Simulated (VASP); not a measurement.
# Li3Pb (Fm-3m) in VASP: notebook

The runs below take Li3Pb through single point, relaxation of cell and atoms, with PBEsol.

Program: VASP 6.6.1. These are calculated values, not measurements. Logs are shortened: lines on timing, memory, paths and dates and some standing lists are left out, and cuts for length are marked.

## 1. The cell of the first run

The structure is cubic, space group Fm-3m (No. 225). The conventional cell has a = 6.616 Å, b = 6.616 Å, c = 6.616 Å, α = 90.00°, β = 90.00°, γ = 90.00°. Within 3.8 Å of Li (site symmetry m-3m) lie 8 Li at 2.86 Å and 6 Pb at 3.31 Å. Within 3.8 Å of Li (site symmetry -43m) lie 10 Li at 2.86 to 3.31 Å and 4 Pb at 2.86 Å. Within 3.8 Å of Pb (site symmetry m-3m) lie 14 Li at 2.86 to 3.31 Å.

## 2. Single point, PBEsol

INCAR

```
SYSTEM = Li3Pb
PREC     = Accurate       ! precision mode
ENCUT    = 520            ! plane-wave cutoff, eV
EDIFF    = 1E-7           ! SCF threshold, eV
ISMEAR   = 0              ! smearing method
SIGMA    = 0.1            ! smearing width, eV
LREAL    = .FALSE.        ! projectors in reciprocal space
LASPH    = .TRUE.         ! aspherical terms in the spheres
NELM     = 80             ! most SCF steps
ALGO     = Normal         ! electronic algorithm
ISIF     = 2              ! what is computed and relaxed
LWAVE    = .FALSE.        ! write WAVECAR
LCHARG   = .TRUE.         ! write CHGCAR
GGA      = PS             ! functional
LELF     = .TRUE.         ! ELF
LVHAR    = .TRUE.       
NBANDS   = 20             ! bands
```

KPOINTS

```
regular mesh
0
G
  12 12 12
  0 0 0
```

POSCAR

```
Li3Pb
1.0
    0.0000000000      3.3079313514      3.3079313514
    3.3079313514      0.0000000000      3.3079313514
    3.3079313514      3.3079313514      0.0000000000
Li Pb
3 1
Direct
    0.5000000000      0.5000000000      0.5000000000
    0.2500000000      0.2500000000      0.2500000000
    0.7500000000      0.7500000000      0.7500000000
    0.0000000000      0.0000000000      0.0000000000
```

Potentials or basis: VASP PAW PBE potentials, release 64 (Li_sv, Pb_d).

On the command line:

```
> cat potpaw_PBE.64/Li_sv/POTCAR potpaw_PBE.64/Pb_d/POTCAR > POTCAR
> mpirun -np 1 vasp_std > vasp.out
```

OUTCAR:

```text
SYSTEM = Li3Pb
   PREC = Accurate
   ENCUT = 520
   EDIFF = 1E-7
   ISMEAR = 0
   LREAL = .FALSE.
   LASPH = .TRUE.
   NELM = 80
   ISIF = 2
   GGA = PS

 ion  position               nearest neighbor table
   1  0.500  0.500  0.500-   4 3.31   4 3.31   4 3.31   4 3.31   4 3.31   4 3.31
   2  0.250  0.250  0.250-   4 2.86   4 2.86   4 2.86   4 2.86
   3  0.750  0.750  0.750-   4 2.86   4 2.86   4 2.86   4 2.86
   4  0.000  0.000  0.000-   3 2.86   3 2.86   3 2.86   2 2.86   2 2.86   2 2.86   3 2.86   2 2.86
                             1 3.31   1 3.31   1 3.31   1 3.31   1 3.31   1 3.31

  LATTYP: Found a face centered cubic cell.
 ALAT       =     6.6158627028

  Lattice vectors:

 A1 = (   0.0000000000,   3.3079313514,   3.3079313514)
 A2 = (   3.3079313514,   0.0000000000,   3.3079313514)
 A3 = (   3.3079313514,   3.3079313514,   0.0000000000)

Analysis of symmetry for initial positions (statically):
=====================================================================
 Subroutine PRICEL returns:
 Original cell was already a primitive cell.

 Routine SETGRP: Setting up the symmetry group for a
 face centered cubic supercell.

 Subroutine GETGRP returns: Found 48 space group operations
 (whereof 48 operations were pure point group operations)
 out of a pool of 48 trial point group operations.

The static configuration has the point symmetry O_h .

Analysis of symmetry for dynamics (positions and initial velocities):
=====================================================================
 Subroutine PRICEL returns:
 Original cell was already a primitive cell.

 Routine SETGRP: Setting up the symmetry group for a
 face centered cubic supercell.

 Subroutine GETGRP returns: Found 48 space group operations
 (whereof 48 operations were pure point group operations)
 out of a pool of 48 trial point group operations.

The dynamic configuration has the point symmetry O_h .

 Subroutine INISYM returns: Found 48 space group operations
 (whereof 48 operations are pure point group operations),
 and found     1 'primitive' translations

----------------------------------------------------------------------------------------

                                     Primitive cell

  volume of cell :      72.3935

  direct lattice vectors                    reciprocal lattice vectors
     0.000000000  3.307931351  3.307931351    -0.151151867  0.151151867  0.151151867
     3.307931351  0.000000000  3.307931351     0.151151867 -0.151151867  0.151151867
     3.307931351  3.307931351  0.000000000     0.151151867  0.151151867 -0.151151867

  length of vectors
     4.678121381  4.678121381  4.678121381     0.261802713  0.261802713  0.261802713

  position of ions in fractional coordinates (direct lattice)
     0.500000000  0.500000000  0.500000000
     0.250000000  0.250000000  0.250000000
     0.750000000  0.750000000  0.750000000
     0.000000000  0.000000000  0.000000000

  ion indices of the primitive-cell ions
   primitive index   ion index
                 1           1
                 2           2
                 3           3
                 4           4

----------------------------------------------------------------------------------------

 KPOINTS: regular mesh

Automatic generation of k-mesh.
 Grid dimensions read from file:
 generate k-points for:   12   12   12

 Generating k-lattice:

  Cartesian coordinates                     Fractional coordinates (reciprocal lattice)
    -0.012595989  0.012595989  0.012595989     0.083333333  0.000000000  0.000000000
     0.012595989 -0.012595989  0.012595989     0.000000000  0.083333333  0.000000000
     0.012595989  0.012595989 -0.012595989     0.000000000  0.000000000  0.083333333

  Length of vectors
     0.021816893  0.021816893  0.021816893

  Shift w.r.t. Gamma in fractional coordinates (k-lattice)
     0.000000000  0.000000000  0.000000000

 Subroutine IBZKPT returns following result:
 ===========================================

 Found     72 irreducible k-points:

 Following reciprocal coordinates:
            Coordinates               Weight
  0.000000  0.000000  0.000000      1.000000
  0.083333  0.000000  0.000000      8.000000
  0.166667  0.000000  0.000000      8.000000
  0.250000  0.000000  0.000000      8.000000
  0.333333  0.000000  0.000000      8.000000
  0.416667  0.000000  0.000000      8.000000
[... 16 lines left out ...]
  0.500000  0.166667  0.000000     24.000000
 -0.416667  0.166667  0.000000     24.000000
 [... further k-points ...]
   k-points           NKPTS =     72   k-points in BZ     NKDIM =     72   number of bands    NBANDS=     20
   number of dos      NEDOS =    301   number of ions     NIONS =      4
   total plane-waves  NPLWV =  46656
   dimension x,y,z NGX =    36 NGY =   36 NGZ =   36
   dimension x,y,z NGXF=    72 NGYF=   72 NGZF=   72
   ions per type =               3   1
   NGX,Y,Z   is equivalent  to a cutoff of  12.79, 12.79, 12.79 a.u.
   NGXF,Y,Z  is equivalent  to a cutoff of  25.59, 25.59, 25.59 a.u.
 SYSTEM =  Li3Pb
   PREC   = accura    normal or accurate (medium, high low for compatibility)
   ISTART =      0    job   : 0-new  1-cont  2-samecut
   ICHARG =      2    charge: 1-file 2-atom 10-const
   ISPIN  =      1    spin polarized calculation?
   LNONCOLLINEAR =      F non collinear calculations
   LSORBIT =      F    spin-orbit coupling
   LASPH  =      T    aspherical Exc in radial PAW
   ENCUT  =  520.0 eV  38.22 Ry    6.18 a.u.   8.70  8.70  8.70*2*pi/ulx,y,z
   NELM   =     80;   NELMIN=  2; NELMDL= -5     # of ELM steps
   EDIFF  = 0.1E-06   stopping-criterion for ELM
   LREAL  =      F    real-space projection
   EDIFFG = 0.1E-05   stopping-criterion for IOM
   NSW    =      0    number of steps for IOM
   IBRION =     -1    ionic relax: 0-MD 1-quasi-New 2-CG
   NFREE  =      0    steps in history (QN), initial steepest desc. (CG)
   ISIF   =      2    stress and relaxation
   ISYM   =      2    0-nonsym 1-usesym 2-fastsym
   POTIM  = 0.5000    time-step for ionic-motion
   TEBEG  =    0.0;   TEEND  =   0.0 temperature during run
   PSTRESS=    0.0 pullay stress
   NELECT =      23.0000    total number of electrons
   NUPDOWN=      -1.0000    fix difference up-down
   EMIN   =  10.00;   EMAX   =-10.00  energy-range for DOS
   EFERMI =   0.00;   METHOD = LEGACY
   ISMEAR =     0;   SIGMA  =   0.10  broadening in eV -4-tet -1-fermi 0-gaus
   EFERMI_NEDOS =   21; number of points for ismear=-14 and -15
   IALGO  =     38    algorithm
   IMIX   =      4    mixing-type and parameters
     AMIX     =   0.40;   BMIX     =  1.00
     AMIX_MAG =   1.60;   BMIX_MAG =  1.00
  volume/ion in A,a.u.               =      18.10       122.13
  Fermi-wavevector in a.u.,A,eV,Ry     =   1.117080  2.110975 16.978272  1.247868
  Thomas-Fermi vector in A             =   2.253700
   LORBIT       =      0    0 simple, 1 ext, 2 COOP (PROOUT), +10 PAW based schemes
   GGA     = PS    functional components
   LHFCALC =     F    Hartree Fock is set to
   AEXX    =    0.0000 exact exchange contribution
   IVDW    =     0    specifies the selected vdW correction
   LEPSILON=     F    determine dielectric tensor
   LRPA    =     F    only Hartree local field effects (RPA)
 non-spin polarized calculation
 Gauss-broadening in eV      SIGMA  =   0.10
  energy-cutoff  :      520.00
  volume of cell :       72.39
 maximum number of plane-waves:      1964
   NGX = 17   NGY = 17   NGZ = 17

 number of electron      23.0000015 magnetization

 Free energy of the ion-electron system (eV)
  ---------------------------------------------------
  ext. energy  EPLUGINS =         0.00000000
  ---------------------------------------------------
  free energy    TOTEN  =       -11.28262039 eV

  energy without entropy =      -11.27390782  energy(sigma->0) =      -11.27826410

 E-fermi :   3.6951     XC(G=0):  -8.9151

 val. band max:        3.6740852999   @ k =  -0.2500   0.2500   0.0833
 cond. band min:       3.6967922564   @ k =  -0.2500   0.0833   0.0000
 fundamental gap:      0.0227069566
 Fermi energy:         3.6950965644

 k-point     1 :       0.0000    0.0000    0.0000
  band No.  band energies     occupation
      1     -42.0715      2.00000
      2     -41.5886      2.00000
      3     -41.5807      2.00000
      4     -12.5034      2.00000
      5     -12.5034      2.00000
      6     -12.5034      2.00000
[... 12 lines left out ...]
     19       8.8006      0.00000
     20      11.8301      0.00000

 k-point     2 :       0.0833    0.0000    0.0000
  band No.  band energies     occupation
      1     -42.0716      2.00000
      2     -41.5887      2.00000
      3     -41.5809      2.00000
      4     -12.5026      2.00000
      5     -12.5025      2.00000
      6     -12.5025      2.00000
[... 12 lines left out ...]
     19       8.8909      0.00000
     20      12.2483      0.00000

 k-point     3 :       0.1667    0.0000    0.0000
  band No.  band energies     occupation
      1     -42.0715      2.00000
      2     -41.5882      2.00000
      3     -41.5813      2.00000
      4     -12.5005      2.00000
      5     -12.5000      2.00000
      6     -12.5000      2.00000
[... 12 lines left out ...]
     19       9.4116      0.00000
     20      12.7467      0.00000

 k-point     4 :       0.2500    0.0000    0.0000
  band No.  band energies     occupation
      1     -42.0713      2.00000
      2     -41.5876      2.00000
      3     -41.5821      2.00000
      4     -12.4974      2.00000
      5     -12.4972      2.00000
      6     -12.4972      2.00000
[... 429 lines left out ...]
 k-point    23 :       0.5000    0.1667    0.0000
  band No.  band energies     occupation
      1     -42.0710      2.00000
      2     -41.5856      2.00000
      3     -41.5843      2.00000
      4     -12.4949      2.00000
      5     -12.4882      2.00000
      6     -12.4878      2.00000
[... 12 lines left out ...]
     19      13.2911      0.00000
     20      13.4711      0.00000

 k-point    24 :      -0.4167    0.1667    0.0000
  band No.  band energies     occupation
      1     -42.0710      2.00000
      2     -41.5853      2.00000
      3     -41.5848      2.00000
      4     -12.4934      2.00000
      5     -12.4886      2.00000
      6     -12.4886      2.00000
[... 12 lines left out ...]
     19      12.3476      0.00000
     20      14.5621      0.00000

 [... further k-points ...]

------------------------ aborting loop because EDIFF is reached ----------------------------------------

  FORCE on cell =-STRESS in cart. coord.  units (eV):
  Direction    XX          YY          ZZ          XY          YZ          ZX
  --------------------------------------------------------------------------------------
  -------------------------------------------------------------------------------------
  Total       -0.0253932     -0.0253932     -0.0253932      0.0000000      0.0000000      0.0000000
  in kB       -0.5619904     -0.5619904     -0.5619904      0.0000000      0.0000000      0.0000000
  external PRESSURE =      -0.5619904 kB  Pullay stress =       0.0000000 kB

 VOLUME and BASIS-vectors are now :
 -----------------------------------------------------------------------------
  energy-cutoff  :      520.00
  volume of cell :       72.39
      direct lattice vectors                 reciprocal lattice vectors
     0.000000000  3.307931351  3.307931351    -0.151151867  0.151151867  0.151151867
     3.307931351  0.000000000  3.307931351     0.151151867 -0.151151867  0.151151867
     3.307931351  3.307931351  0.000000000     0.151151867  0.151151867 -0.151151867

 POSITION                                       TOTAL-FORCE (eV/Angst)
 -----------------------------------------------------------------------------------
      3.30793      3.30793      3.30793         0.000000     -0.000000      0.000000
      1.65397      1.65397      1.65397        -0.000000     -0.000000     -0.000000
      4.96190      4.96190      4.96190         0.000000      0.000000      0.000000
      0.00000      0.00000      0.00000         0.000000     -0.000000      0.000000
 -----------------------------------------------------------------------------------
    total drift:                               -0.000000      0.000000      0.000000

  FREE ENERGIE OF THE ION-ELECTRON SYSTEM (eV)
  ---------------------------------------------------
  free  energy   TOTEN  =       -11.2826203853 eV

  energy  without entropy=      -11.2739078163  energy(sigma->0) =      -11.27826410
```

It took 2.7 min on 1 thread of Oxide Virtual Turin-like, shared host; peak memory 0.22 GiB.

What came out:

- Free energy: -11.2826 eV
- Band gap on the k mesh: zero (an odd number of electrons rules out a gap without spin polarisation)

Caveat: the cutoff is under 1.25 times the usual one of these potentials, so pressure, stress and relaxed cells hold a basis-set (Pulay) error; the PAW data sets were made with another functional, which shifts forces and pressure a little; spin-orbit coupling is left out, which moves the levels of the heavy elements.

## 3. Single point, PBEsol

INCAR

```
PREC = Accurate ; ENCUT = 520
EDIFF = 1E-7 ; ISMEAR = 0
SIGMA = 0.1 ; LREAL = False
LASPH = True ; NELM = 100
ALGO = Fast ; ISIF = 2
LWAVE = False ; LCHARG = False
GGA = PS ; ISYM = 0
NBANDS = 20
```

KPOINTS

```
regular mesh
0
Gamma
  8 5 15
```

POSCAR

```
Li3Pb
1.0
    4.6781213806      0.0000000000      0.0000000000
    0.0000000000      6.6158627029      0.0000000000
    2.3390606903      3.3079313514      2.3390606903
Li Pb
3 1
Direct
    0.0000000000      0.5000000000      0.0000000000
    0.5000000000      0.2500000000      0.0000000000
    0.5000000000      0.7500000000      0.0000000000
    0.0000000000      0.0000000000      0.0000000000
```

Potentials or basis: VASP PAW PBE potentials, release 64 (Li_sv, Pb_d).

On the command line:

```
> cat potpaw_PBE.64/Li_sv/POTCAR potpaw_PBE.64/Pb_d/POTCAR > POTCAR
> mpirun -np 1 vasp_std > vasp.out
```

Run time: 44 min. Hardware: 1 thread of Oxide Virtual Turin-like, shared host; peak memory 0.5 GiB.

The run converged. Its results:

```yaml
Free_energy: -11.2840 eV
Band_gap_on_the_k_mesh: zero (an odd number of electrons rules out a gap without spin polarisation)
```

Levels at points of the mesh, in eV from the Fermi level:
| k point | band 10 | band 11 | band 12 | band 13 | band 14 | band 15 |
| --- | --- | --- | --- | --- | --- | --- |
| (0.00, 0.00, 0.00) | 1.34 | 1.34 | 1.35 | 2.58 | 3.57 | 3.58 |
| (0.50, 0.00, 0.00) | -2.65 | -1.35 | -1.34 | 1.17 | 3.64 | 7.95 |

Caveat: the cutoff is under 1.25 times the usual one of these potentials, so pressure, stress and relaxed cells hold a basis-set (Pulay) error; the PAW data sets were made with another functional, which shifts forces and pressure a little; spin-orbit coupling is left out, which moves the levels of the heavy elements.

## 4. Relaxation of cell and atoms, PBEsol

This run uses another cell than the first one, of 18.69 Å³/atom.

INCAR

```
ALGO = Normal
EDIFF = 1E-7
EDIFFG = -0.005
ENCUT = 600
GGA = PS
IBRION = 2
ISIF = 3
ISMEAR = 0
LASPH = T
LCHARG = F
LREAL = F
LWAVE = F
NELM = 100
NSW = 100
PREC = Accurate
SIGMA = 0.1
```

KPOINTS

```
k-points
0
Gamma
  12 12 12
```

POSCAR

```
Li3Pb
1.0
    0.0000000000      3.3434996843      3.3434996843
    3.3434996843      0.0000000000      3.3434996843
    3.3434996843      3.3434996843      0.0000000000
Li Pb
3 1
Direct
    0.5000000000      0.5000000000      0.5000000000
    0.2500000000      0.2500000000      0.2500000000
    0.7500000000      0.7500000000      0.7500000000
    0.0000000000      0.0000000000      0.0000000000
```

On the command line:

```
> cat potpaw_PBE.64/Li_sv/POTCAR potpaw_PBE.64/Pb_d/POTCAR > POTCAR
> mpirun -np 1 vasp_std > vasp.out
```

Wall time 6.2 min (1 thread of Oxide Virtual Turin-like, shared host); peak memory 0.27 GiB.

Results (log left out):

```yaml
Free_energy: -11.2865 eV
Relaxed_volume: 18.07 Å³/atom
Relaxed_cell: a = 4.676 Å, b = 4.676 Å, c = 4.676 Å, α = 60.00°, β = 60.00°, γ = 60.00°
Space_group_after_relaxing_to_0.1_Å: Fm-3m (No. 225)
Energy_gained_by_relaxing: 1.8 meV/atom
Ionic_steps: 3
Pressure_after_relaxing: 0.0 GPa
Band_gap_on_the_k_mesh: zero (an odd number of electrons rules out a gap without spin polarisation)
```

The path:
```
step  energy change (eV)  largest force (eV/Å)  pressure (GPa)  volume (Å³)
   1              0.0000                0.0000           -0.88        74.75
   2             -0.0048                0.0000           -0.52        73.65
   3             -0.0072                0.0000           -0.03        72.29
```

Final structure:
```xyz
4
Lattice="0.0000 3.3064 3.3064 3.3064 0.0000 3.3064 3.3064 3.3064 0.0000" Properties=species:S:1:pos:R:3 pbc="T T T"
Li    3.3064    3.3064    3.3064
Li    1.6532    1.6532    1.6532
Li    4.9595    4.9595    4.9595
Pb    0.0000    0.0000    0.0000
```

Levels at points of the mesh, in eV from the Fermi level:
| k point | band 9 | band 10 | band 11 | band 12 | band 13 | band 14 | band 15 |
| --- | --- | --- | --- | --- | --- | --- | --- |
| (0.00, 0.00, 0.00) | -8.93 | 1.33 | 1.33 | 1.33 | 2.58 | 3.57 | 3.57 |
| (0.50, 0.00, 0.00) | -8.21 | -3.20 | 0.50 | 0.50 | 2.72 | 2.72 | 2.75 |
| (0.50, 0.50, 0.00) | -7.93 | -2.67 | -1.36 | -1.36 | 1.16 | 3.63 | 7.95 |

Caveat: the cutoff is under 1.25 times the usual one of these potentials, so pressure, stress and relaxed cells hold a basis-set (Pulay) error; the PAW data sets were made with another functional, which shifts forces and pressure a little; spin-orbit coupling is left out, which moves the levels of the heavy elements.

## 5. Summary

| task | cell | k mesh | cutoff (eV) | gap on the mesh (eV) |
| --- | --- | --- | --- | --- |
| single point | a = 4.678 Å, angles 60.0°, 4 atoms, atomic positions A | 12 × 12 × 12 | 520 | none |
| single point | a = 4.678, b = 6.616 Å, angles 45.0, 60.0, 90.0°, 4 atoms, atomic positions B | 8 × 5 × 15 | 520 | none |
| relaxation of cell and atoms | relaxed from a = 4.728 Å, angles 60.0°, 4 atoms, atomic positions A | 12 × 12 × 12 | 600 | none |

Alike in all rows: level PBEsol; potentials or basis VASP PAW PBE potentials, release 64 (Li_sv, Pb_d); no spin polarisation; smearing gaussian 0.1 eV.

Caveats: the cutoff is under 1.25 times the usual one of these potentials, so pressure, stress and relaxed cells hold a basis-set (Pulay) error; the PAW data sets were made with another functional, which shifts forces and pressure a little; spin-orbit coupling is left out, which moves the levels of the heavy elements.

Absolute energies hang on the potentials; compare differences alone.
